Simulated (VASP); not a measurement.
# LuSi2 (P6/mmm) in VASP: a series of runs, part 2 of 2

VASP 6.6.1. The steps go on from the part before.

## 4. Electric field gradients, PBEsol (zz strain of -2 %)

The input, INCAR:

```
PREC = Accurate
ENCUT = 520
EDIFF = 1E-8
ISMEAR = -1
SIGMA = 0.05
LREAL = False
LASPH = True
NELM = 60
ALGO = Normal
ISIF = 2
LWAVE = False
LCHARG = False
GGA = PS
LEFG = True
NBANDS = 24
```

The input, KPOINTS:

```
Automatic mesh
0
Gamma
  13 13 10
```

The input, POSCAR:

```
LuSi2
1.0
    3.7500020507      0.0000000000      0.0000000000
   -1.8750010253      3.2475970401      0.0000000000
    0.0000000000      0.0000000000      3.9690000000
Lu Si
1 2
Direct
    0.0000000000      0.0000000000      0.0000000000
    0.3333333333      0.6666666667      0.5000000000
    0.6666666667      0.3333333333      0.5000000000
```

Potentials or basis: VASP PAW PBE potentials, release 64 (Lu, Si).

Run with:

```sh
> cat potpaw_PBE.64/Lu/POTCAR potpaw_PBE.64/Si/POTCAR > POTCAR
> mpirun -np 1 vasp_std > vasp.out
```

OUTCAR:

```text
PREC = Accurate
   ENCUT = 520
   EDIFF = 1E-8
   ISMEAR = -1
   LREAL = False
   LASPH = True
   NELM = 60
   ISIF = 2
   GGA = PS

 ion  position               nearest neighbor table
   1  0.000  0.000  0.000-   2 2.94   3 2.94   2 2.94   3 2.94   2 2.94   2 2.94   3 2.94   3 2.94
                             3 2.94   3 2.94   2 2.94   2 2.94
   2  0.333  0.667  0.500-   3 2.17   3 2.17   3 2.17   1 2.94   1 2.94   1 2.94   1 2.94   1 2.94
                             1 2.94
   3  0.667  0.333  0.500-   2 2.17   2 2.17   2 2.17   1 2.94   1 2.94   1 2.94   1 2.94   1 2.94
                             1 2.94

  LATTYP: Found a hexagonal cell.
 ALAT       =     3.7500020507
 C/A-ratio  =     1.0583994212

  Lattice vectors:

 A1 = (   3.7500020507,   0.0000000000,   0.0000000000)
 A2 = (  -1.8750010253,   3.2475970401,   0.0000000000)
 A3 = (   0.0000000000,   0.0000000000,   3.9690000000)

Analysis of symmetry for initial positions (statically):
=====================================================================
 Subroutine PRICEL returns:
 Original cell was already a primitive cell.

 Routine SETGRP: Setting up the symmetry group for a
 hexagonal supercell.

 Subroutine GETGRP returns: Found 24 space group operations
 (whereof 24 operations were pure point group operations)
 out of a pool of 24 trial point group operations.

The static configuration has the point symmetry D_6h.

Analysis of symmetry for dynamics (positions and initial velocities):
=====================================================================
 Subroutine PRICEL returns:
 Original cell was already a primitive cell.

 Routine SETGRP: Setting up the symmetry group for a
[... 164 lines left out ...]
  band No.  band energies     occupation
      1     -48.3340      2.00000
      2     -19.0868      2.00000
      3     -18.9739      2.00000
      4     -18.9739      2.00000
      5      -5.7653      2.00000
      6       2.6954      2.00000
[... 637 lines left out ...]
     23      12.0686      0.00000
     24      13.2613      0.00000

 [... further k-points ...]
[... 5 lines left out ...]
  --------------------------------------------------------------------------------------
  -------------------------------------------------------------------------------------
  Total        7.3164069      7.3164069     -0.3631243      0.0000000     -0.0000000      0.0000000
  in kB      242.5122555    242.5122555    -12.0362472      0.0000000     -0.0000000      0.0000000
  external PRESSURE =     157.6627546 kB  Pullay stress =       0.0000000 kB

 VOLUME and BASIS-vectors are now :
 -----------------------------------------------------------------------------
  energy-cutoff  :      520.00
  volume of cell :       48.34
      direct lattice vectors                 reciprocal lattice vectors
     3.750002051  0.000000000  0.000000000     0.266666521  0.153959988  0.000000000
    -1.875001025  3.247597040  0.000000000     0.000000000  0.307919975  0.000000000
     0.000000000  0.000000000  3.969000000     0.000000000  0.000000000  0.251952633

 POSITION                                       TOTAL-FORCE (eV/Angst)
 -----------------------------------------------------------------------------------
      0.00000      0.00000      0.00000        -0.000000      0.000000      0.000000
     -0.00000      2.16506      1.98450         0.000000      0.000000      0.000000
      1.87500      1.08253      1.98450         0.000000      0.000000      0.000000
 -----------------------------------------------------------------------------------
    total drift:                               -0.000000      0.000000      0.000000

  FREE ENERGIE OF THE ION-ELECTRON SYSTEM (eV)
  ---------------------------------------------------
  free  energy   TOTEN  =       -17.4308912698 eV

  energy  without entropy=      -17.4169778870  energy(sigma->0) =      -17.42393458

 Electric field gradients (V/A^2)
---------------------------------------------------------------------
 ion       V_xx      V_yy      V_zz      V_xy      V_xz      V_yz
---------------------------------------------------------------------
   1       7.834     7.838   -15.673     0.004    -0.000    -0.000
   2      -2.625    -2.625     5.249     0.000     0.000    -0.000
   3      -2.625    -2.625     5.249     0.000    -0.000    -0.000
---------------------------------------------------------------------

 Electric field gradients after diagonalization (V/A^2)
 (convention: |V_zz| > |V_xx| > |V_yy|)
----------------------------------------------------------------------
 ion       V_xx      V_yy      V_zz     asymmetry (V_yy - V_xx)/ V_zz
----------------------------------------------------------------------
   1       7.841     7.832   -15.673       0.001
   2      -2.625    -2.625     5.249       0.000
   3      -2.625    -2.625     5.249       0.000
----------------------------------------------------------------------

           NMR quadrupolar parameters

 Cq : quadrupolar parameter    Cq=e*Q*V_zz/h
 eta: asymmetry parameters     (V_yy - V_xx)/ V_zz
 Q  : nuclear electric quadrupole moment in mb (millibarn)
----------------------------------------------------------------------
 ion       Cq(MHz)       eta       Q (mb)
----------------------------------------------------------------------
   1      -0.038       0.001       1.000
   2       0.013       0.000       1.000
   3       0.013       0.000       1.000
----------------------------------------------------------------------
```

OSZICAR:

```text
N       E                     dE             d eps       ncg     rms          rms(c)
DAV:   1     0.140104581075E+03    0.14010E+03   -0.12745E+04  8288   0.410E+03
DAV:   2    -0.674459811664E+01   -0.14685E+03   -0.13905E+03  7224   0.477E+02
DAV:   3    -0.176034516896E+02   -0.10859E+02   -0.10613E+02  7232   0.797E+01
DAV:   4    -0.180359425931E+02   -0.43249E+00   -0.43076E+00  8560   0.147E+01
DAV:   5    -0.180504306478E+02   -0.14488E-01   -0.14484E-01  8160   0.260E+00    0.904E+00
DAV:   6    -0.175000819385E+02    0.55035E+00   -0.13726E+00 10480   0.378E+01    0.498E+00
DAV:   7    -0.174397638610E+02    0.60318E-01   -0.34261E-01  9056   0.649E+00    0.180E+00
DAV:   8    -0.174313823904E+02    0.83815E-02   -0.31769E-02  9576   0.131E+00    0.281E-01
DAV:   9    -0.174308958041E+02    0.48659E-03   -0.18599E-03  9944   0.627E-01    0.139E-01
DAV:  10    -0.174309128727E+02   -0.17069E-04   -0.45076E-04  9408   0.308E-01    0.358E-02
DAV:  11    -0.174308931033E+02    0.19769E-04   -0.67828E-05  9256   0.961E-02    0.245E-02
DAV:  12    -0.174308920922E+02    0.10111E-05   -0.40601E-06  9392   0.276E-02    0.123E-02
DAV:  13    -0.174308914428E+02    0.64932E-06   -0.16703E-06  9520   0.160E-02    0.360E-03
DAV:  14    -0.174308912772E+02    0.16562E-06   -0.44195E-07  9296   0.892E-03    0.937E-04
DAV:  15    -0.174308912698E+02    0.74688E-08   -0.58386E-08  7120   0.134E-03
   1 F= -.17430891E+02 E0= -.17423935E+02  d E =-.139134E-01
```

stdout:

```text
POSCAR found type information on POSCAR LuSi
 POSCAR found :  2 types and       3 ions
 scaLAPACK will be used
 -----------------------------------------------------------------------------
|                                                                             |
|                                                                             |
|     You enforced a specific xc type in the INCAR file but a different       |
|     I HOPE YOU KNOW WHAT YOU ARE DOING!                                     |
|                                                                             |
 -----------------------------------------------------------------------------

 LDA part: xc-table for (Slater+PW92), standard interpolation
 POSCAR, INCAR and KPOINTS ok, starting setup
 FFT: planning ... GRIDC
 FFT: planning ... GRID_SOFT
 FFT: planning ... GRID
 WAVECAR not read
 entering main loop
ion   1

ion   2

ion   3
```

Wall time 75 s (1 thread of Intel Xeon 6975P-C (Granite Rapids), shared host); peak memory 0.27 GiB.

Results:

- Free energy: -17.4309 eV
- Pressure: 15.8 GPa
- Band gap on the k mesh: zero (an odd number of electrons rules out a gap without spin polarisation)
- Largest electric field gradient by atom: Lu -15.7; Si +5.2 V/Å²

Electric field gradients, principal values (V/Å²):
```
atom   least  middle  greatest (by size)
1 Lu   7.832   7.841             -15.673
2 Si  -2.625  -2.625               5.249
3 Si  -2.625  -2.625               5.249
```

Caveat: the cell differs from its parent crystal (zz strain of -2 %); the cell stands under pressure; without QUAD_EFG the Cq values of the log hold for a quadrupole moment of 1 mb, not for the nuclei; the PAW data sets were made with another functional, which shifts forces and pressure a little; spin-orbit coupling is left out, which moves the levels of the heavy elements.

## 5. The runs side by side

```csv
cell,gap on the mesh (eV),pressure (GPa)
"a = 3.673, b = 3.673, c = 3.967 Å, angles 90.0, 90.0, 120.0°, 3 atoms",none,24.6
"a = 3.699, b = 3.699, c = 3.995 Å, angles 90.0, 90.0, 120.0°, 3 atoms",none,20.6
"a = 3.750, b = 3.750, c = 3.969 Å, angles 90.0, 90.0, 120.0°, 3 atoms",none,15.8
```

Alike in all rows: task electric field gradients; level PBEsol; potentials or basis VASP PAW PBE potentials, release 64 (Lu, Si); no spin polarisation; k mesh 13 × 13 × 10; cutoff (eV) 520; smearing fermi-dirac 0.05 eV.

Caveats: the cell stands under pressure; the PAW data sets were made with another functional, which shifts forces and pressure a little; spin-orbit coupling is left out, which moves the levels of the heavy elements.

Absolute energies hang on the potentials; compare differences alone.
